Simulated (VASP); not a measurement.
# ZnNi3 (Pm-3m) in VASP: single point with r2SCAN

Aim: the single point of ZnNi3 with r2SCAN.

Program: VASP 6.6.1. These are calculated values, not measurements. Logs are shortened: lines on timing, memory, paths and dates and some standing lists are left out, and cuts for length are marked.

## 1. The cell of the first run

Symmetry: Pm-3m, No. 221, cubic system. Conventional cell: a = 3.531 Å, b = 3.531 Å, c = 3.531 Å, α = 90.00°, β = 90.00°, γ = 90.00°. Within 3.3 Å of Zn (site symmetry m-3m) lie 12 Ni at 2.50 Å. Within 3.3 Å of Ni (site symmetry 4/mmm) lie 4 Zn at 2.50 Å and 8 Ni at 2.50 Å.

## 2. Single point, r2SCAN, collinear spin, ferromagnetic start

Contents of POSCAR:

```
ZnNi3
1.0
    3.5314669767      0.0000000000      0.0000000000
    0.0000000000      3.5314669767      0.0000000000
    0.0000000000      0.0000000000      3.5314669767
Zn Ni
1 3
Direct
    0.0000000000      0.0000000000      0.0000000000
    0.0000000000      0.5000000000      0.5000000000
    0.5000000000      0.0000000000      0.5000000000
    0.5000000000      0.5000000000      0.0000000000
```

Contents of INCAR.step1:

```
PREC     = Accurate       # precision mode
ENCUT    = 520            # plane-wave cutoff, eV
ISMEAR   = 0              # smearing method
SIGMA    = 0.1            # smearing width, eV
LREAL    = F              # projectors in reciprocal space
LASPH    = T              # aspherical terms in the spheres
NELM     = 150            # most SCF steps
ISPIN    = 2              # spin polarisation
MAGMOM   = 0 2 2 2        # initial moments
LMAXMIX  = 4              # l up to which the mixer works
NBANDS   = 33             # bands
GGA      = PE             # functional
ALGO     = Normal         # electronic algorithm
EDIFF    = 1E-4           # SCF threshold, eV
LWAVE    = T              # write WAVECAR
LCHARG   = F              # write CHGCAR
```

Contents of INCAR.step2:

```
PREC     = Accurate       # precision mode
ENCUT    = 520            # plane-wave cutoff, eV
EDIFF    = 1E-7           # SCF threshold, eV
ISMEAR   = 0              # smearing method
SIGMA    = 0.1            # smearing width, eV
LREAL    = F              # projectors in reciprocal space
LASPH    = T              # aspherical terms in the spheres
NELM     = 150            # most SCF steps
ALGO     = Normal         # electronic algorithm
ISIF     = 2              # what is computed and relaxed
LWAVE    = F              # write WAVECAR
LCHARG   = F              # write CHGCAR
ISPIN    = 2              # spin polarisation
MAGMOM   = 0 2 2 2        # initial moments
LORBIT   = 11             # projections on sites
LMAXMIX  = 4              # l up to which the mixer works
METAGGA  = R2SCAN         # meta-GGA
LMIXTAU  = T            
NBANDS   = 33             # bands
ISTART   = 1
```

Contents of KPOINTS:

```
regular mesh
0
Gamma
  6 6 6
```

Potentials or basis: VASP PAW PBE potentials, release 64 (Zn, Ni).

Run with:

```bash
$ cat potpaw_PBE.64/Zn/POTCAR potpaw_PBE.64/Ni/POTCAR > POTCAR
$ cp INCAR.step1 INCAR
$ mpirun -np 1 vasp_std > vasp.out
$ cp INCAR.step2 INCAR
$ mpirun -np 1 vasp_std > vasp.out
```

OUTCAR:

```text
PREC = Accurate
   ENCUT = 520
   EDIFF = 1E-7
   ISMEAR = 0
   LREAL = F
   LASPH = T
   NELM = 150
   ISIF = 2
   ISPIN = 2
   LORBIT = 11
   METAGGA = R2SCAN
   ISTART = 1

 ion  position               nearest neighbor table
   1  0.000  0.000  0.000-   2 2.50   3 2.50   4 2.50   2 2.50   3 2.50   2 2.50   4 2.50   2 2.50
                             3 2.50   4 2.50   3 2.50   4 2.50
   2  0.000  0.500  0.500-   1 2.50   3 2.50   4 2.50   1 2.50   4 2.50   1 2.50   3 2.50   1 2.50
                             3 2.50   4 2.50   4 2.50   3 2.50
   3  0.500  0.000  0.500-   1 2.50   2 2.50   4 2.50   1 2.50   4 2.50   2 2.50   4 2.50   4 2.50
                             1 2.50   2 2.50   1 2.50   2 2.50
   4  0.500  0.500  0.000-   1 2.50   2 2.50   3 2.50   2 2.50   3 2.50   1 2.50   3 2.50   3 2.50
                             1 2.50   2 2.50   2 2.50   1 2.50

  LATTYP: Found a simple cubic cell.
 ALAT       =     3.5314669767

  Lattice vectors:

 A1 = (   3.5314669767,   0.0000000000,   0.0000000000)
 A2 = (   0.0000000000,   3.5314669767,   0.0000000000)
 A3 = (   0.0000000000,   0.0000000000,   3.5314669767)

Analysis of symmetry for initial positions (statically):
=====================================================================
 Subroutine PRICEL returns:
 Original cell was already a primitive cell.

 Routine SETGRP: Setting up the symmetry group for a
 simple cubic supercell.

 Subroutine GETGRP returns: Found 48 space group operations
 (whereof 48 operations were pure point group operations)
 out of a pool of 48 trial point group operations.

The static configuration has the point symmetry O_h .

Analysis of symmetry for dynamics (positions and initial velocities):
=====================================================================
 Subroutine PRICEL returns:
 Original cell was already a primitive cell.

 Routine SETGRP: Setting up the symmetry group for a
 simple cubic supercell.

 Subroutine GETGRP returns: Found 48 space group operations
 (whereof 48 operations were pure point group operations)
 out of a pool of 48 trial point group operations.

The dynamic configuration has the point symmetry O_h .

Analysis of structural, dynamic, and magnetic symmetry:
=====================================================================
 Subroutine PRICEL returns:
 Original cell was already a primitive cell.

 Routine SETGRP: Setting up the symmetry group for a
 simple cubic supercell.

 Subroutine GETGRP returns: Found 48 space group operations
 (whereof 48 operations were pure point group operations)
 out of a pool of 48 trial point group operations.

The overall configuration has the point symmetry O_h .

 Subroutine INISYM returns: Found 48 space group operations
 (whereof 48 operations are pure point group operations),
 and found     1 'primitive' translations

----------------------------------------------------------------------------------------

                                     Primitive cell

  volume of cell :      44.0418

  direct lattice vectors                    reciprocal lattice vectors
     3.531466977  0.000000000  0.000000000     0.283168441  0.000000000  0.000000000
     0.000000000  3.531466977  0.000000000     0.000000000  0.283168441  0.000000000
     0.000000000  0.000000000  3.531466977     0.000000000  0.000000000  0.283168441

  length of vectors
     3.531466977  3.531466977  3.531466977     0.283168441  0.283168441  0.283168441

  position of ions in fractional coordinates (direct lattice)
     0.000000000  0.000000000  0.000000000
     0.000000000  0.500000000  0.500000000
     0.500000000  0.000000000  0.500000000
     0.500000000  0.500000000  0.000000000

  ion indices of the primitive-cell ions
   primitive index   ion index
                 1           1
                 2           2
                 3           3
                 4           4

----------------------------------------------------------------------------------------

 KPOINTS: regular mesh

Automatic generation of k-mesh.
 Grid dimensions read from file:
 generate k-points for:    6    6    6

 Generating k-lattice:

  Cartesian coordinates                     Fractional coordinates (reciprocal lattice)
     0.047194740  0.000000000  0.000000000     0.166666667  0.000000000  0.000000000
     0.000000000  0.047194740  0.000000000     0.000000000  0.166666667  0.000000000
     0.000000000  0.000000000  0.047194740     0.000000000  0.000000000  0.166666667

  Length of vectors
     0.047194740  0.047194740  0.047194740

  Shift w.r.t. Gamma in fractional coordinates (k-lattice)
     0.000000000  0.000000000  0.000000000

 Subroutine IBZKPT returns following result:
 ===========================================

 Found     20 irreducible k-points:

 Following reciprocal coordinates:
            Coordinates               Weight
  0.000000  0.000000  0.000000      1.000000
  0.166667  0.000000  0.000000      6.000000
  0.333333  0.000000  0.000000      6.000000
  0.500000  0.000000  0.000000      3.000000
  0.166667  0.166667  0.000000     12.000000
  0.333333  0.166667  0.000000     24.000000
[... 12 lines left out ...]
  0.500000  0.500000  0.333333      6.000000
  0.500000  0.500000  0.500000      1.000000
   k-points           NKPTS =     20   k-points in BZ     NKDIM =     20   number of bands    NBANDS=     33
   number of dos      NEDOS =    301   number of ions     NIONS =      4
   total plane-waves  NPLWV =  21952
   dimension x,y,z NGX =    28 NGY =   28 NGZ =   28
   dimension x,y,z NGXF=    56 NGYF=   56 NGZF=   56
   ions per type =               1   3
   NGX,Y,Z   is equivalent  to a cutoff of  13.18, 13.18, 13.18 a.u.
   NGXF,Y,Z  is equivalent  to a cutoff of  26.36, 26.36, 26.36 a.u.
 SYSTEM =  unknown system
   PREC   = accura    normal or accurate (medium, high low for compatibility)
   ISTART =      1    job   : 0-new  1-cont  2-samecut
   ICHARG =      0    charge: 1-file 2-atom 10-const
   ISPIN  =      2    spin polarized calculation?
   LNONCOLLINEAR =      F non collinear calculations
   LSORBIT =      F    spin-orbit coupling
   LASPH  =      T    aspherical Exc in radial PAW
   ENCUT  =  520.0 eV  38.22 Ry    6.18 a.u.   6.57  6.57  6.57*2*pi/ulx,y,z
   NELM   =    150;   NELMIN=  2; NELMDL=  0     # of ELM steps
   EDIFF  = 0.1E-06   stopping-criterion for ELM
   LREAL  =      F    real-space projection
   EDIFFG = 0.1E-05   stopping-criterion for IOM
   NSW    =      0    number of steps for IOM
   IBRION =     -1    ionic relax: 0-MD 1-quasi-New 2-CG
   NFREE  =      0    steps in history (QN), initial steepest desc. (CG)
   ISIF   =      2    stress and relaxation
   ISYM   =      2    0-nonsym 1-usesym 2-fastsym
   POTIM  = 0.5000    time-step for ionic-motion
   TEBEG  =    0.0;   TEEND  =   0.0 temperature during run
   PSTRESS=    0.0 pullay stress
   NELECT =      42.0000    total number of electrons
   NUPDOWN=      -1.0000    fix difference up-down
   EMIN   =  10.00;   EMAX   =-10.00  energy-range for DOS
   EFERMI =   0.00;   METHOD = LEGACY
   ISMEAR =     0;   SIGMA  =   0.10  broadening in eV -4-tet -1-fermi 0-gaus
   EFERMI_NEDOS =   21; number of points for ismear=-14 and -15
   IALGO  =     38    algorithm
   IMIX   =      4    mixing-type and parameters
     AMIX     =   0.40;   BMIX     =  1.00
     AMIX_MAG =   1.60;   BMIX_MAG =  1.00
  volume/ion in A,a.u.               =      11.01        74.30
  Fermi-wavevector in a.u.,A,eV,Ry     =   1.611398  3.045100 35.328929  2.596603
  Thomas-Fermi vector in A             =   2.706794
   LORBIT       =     11    0 simple, 1 ext, 2 COOP (PROOUT), +10 PAW based schemes
   METAGGA = R2SCAN    functional components
   LHFCALC =     F    Hartree Fock is set to
   AEXX    =    0.0000 exact exchange contribution
   IVDW    =     0    specifies the selected vdW correction
   LEPSILON=     F    determine dielectric tensor
   LRPA    =     F    only Hartree local field effects (RPA)
 spin polarized calculation
 Gauss-broadening in eV      SIGMA  =   0.10
  energy-cutoff  :      520.00
  volume of cell :       44.04
 maximum number of plane-waves:      1213
 NGX is ok and might be reduce to    28
   NGX = 13   NGY = 13   NGZ = 13

 number of electron      42.0000004 magnetization       1.3686548

 Free energy of the ion-electron system (eV)
  ---------------------------------------------------
  ext. energy  EPLUGINS =         0.00000000
  ---------------------------------------------------
  free energy    TOTEN  =       -45.18826597 eV

  energy without entropy =      -45.17568672  energy(sigma->0) =      -45.18197635

 E-fermi :   7.7880     XC(G=0): -14.3808

 val. band max:        7.7868817977   @ k =   0.5000   0.3333   0.0000
 cond. band min:       7.8594981445   @ k =   0.1667   0.0000   0.0000
 fundamental gap:      0.0726163468
 Fermi energy:         7.7880057059

 spin component 1

 k-point     1 :       0.0000    0.0000    0.0000
  band No.  band energies     occupation
      1      -2.2804      1.00000
      2       0.1263      1.00000
      3       0.1263      1.00000
      4       0.4498      1.00000
      5       0.4498      1.00000
      6       0.4498      1.00000
[... 709 lines left out ...]
     32      30.6856      0.00000
     33      31.4317      0.00000
 Fermi energy:         7.7880057059

 spin component 2

 k-point     1 :       0.0000    0.0000    0.0000
  band No.  band energies     occupation
      1      -2.4229      1.00000
      2       0.1334      1.00000
      3       0.1334      1.00000
      4       0.4577      1.00000
      5       0.4577      1.00000
      6       0.4577      1.00000
[... 709 lines left out ...]
     32      30.6422      0.00000
     33      31.4946      0.00000

------------------------ aborting loop because EDIFF is reached ----------------------------------------

  FORCE on cell =-STRESS in cart. coord.  units (eV):
  Direction    XX          YY          ZZ          XY          YZ          ZX
  --------------------------------------------------------------------------------------
  -------------------------------------------------------------------------------------
  Total        0.2285581      0.2285581      0.2285581      0.0000000      0.0000000      0.0000000
  in kB        8.3146073      8.3146073      8.3146073      0.0000000      0.0000000      0.0000000
  external PRESSURE =       8.3146073 kB  Pullay stress =       0.0000000 kB

 VOLUME and BASIS-vectors are now :
 -----------------------------------------------------------------------------
  energy-cutoff  :      520.00
  volume of cell :       44.04
      direct lattice vectors                 reciprocal lattice vectors
     3.531466977  0.000000000  0.000000000     0.283168441  0.000000000  0.000000000
     0.000000000  3.531466977  0.000000000     0.000000000  0.283168441  0.000000000
     0.000000000  0.000000000  3.531466977     0.000000000  0.000000000  0.283168441

 POSITION                                       TOTAL-FORCE (eV/Angst)
 -----------------------------------------------------------------------------------
      0.00000      0.00000      0.00000         0.000000      0.000000      0.000000
      0.00000      1.76573      1.76573         0.000000      0.000000      0.000000
      1.76573      0.00000      1.76573         0.000000      0.000000      0.000000
      1.76573      1.76573      0.00000         0.000000      0.000000      0.000000
 -----------------------------------------------------------------------------------
    total drift:                                0.000000      0.000000      0.000000

  FREE ENERGIE OF THE ION-ELECTRON SYSTEM (eV)
  ---------------------------------------------------
  free  energy   TOTEN  =       -45.1882659703 eV

  energy  without entropy=      -45.1756867231  energy(sigma->0) =      -45.18197635

 total charge

# of ion       s       p       d       tot
------------------------------------------
    1        0.622   0.609   9.779  11.010
    2        0.501   0.507   8.381   9.389
    3        0.501   0.507   8.381   9.389
    4        0.501   0.507   8.381   9.389
--------------------------------------------------
tot          2.124   2.130  34.923  39.178

 magnetization (x)

# of ion       s       p       d       tot
------------------------------------------
    1        0.001  -0.029  -0.007  -0.034
    2       -0.008  -0.021   0.517   0.488
    3       -0.008  -0.021   0.517   0.488
    4       -0.008  -0.021   0.517   0.488
--------------------------------------------------
tot         -0.023  -0.093   1.544   1.429
```

It took 2.1 min on 1 thread of Intel Xeon Platinum 8488C (Sapphire Rapids), shared host; peak memory 0.21 GiB.

What came out:

- Free energy: -45.1883 eV
- Pressure: 0.8 GPa
- Net moment: 1.37 μB per cell
- Site moments: Zn -0.03; Ni +0.49 μB
- Valence electrons inside the program's atomic spheres: Zn 11.01; Ni 9.39

Caveat: the PAW data sets were made with another functional, which shifts forces and pressure a little.
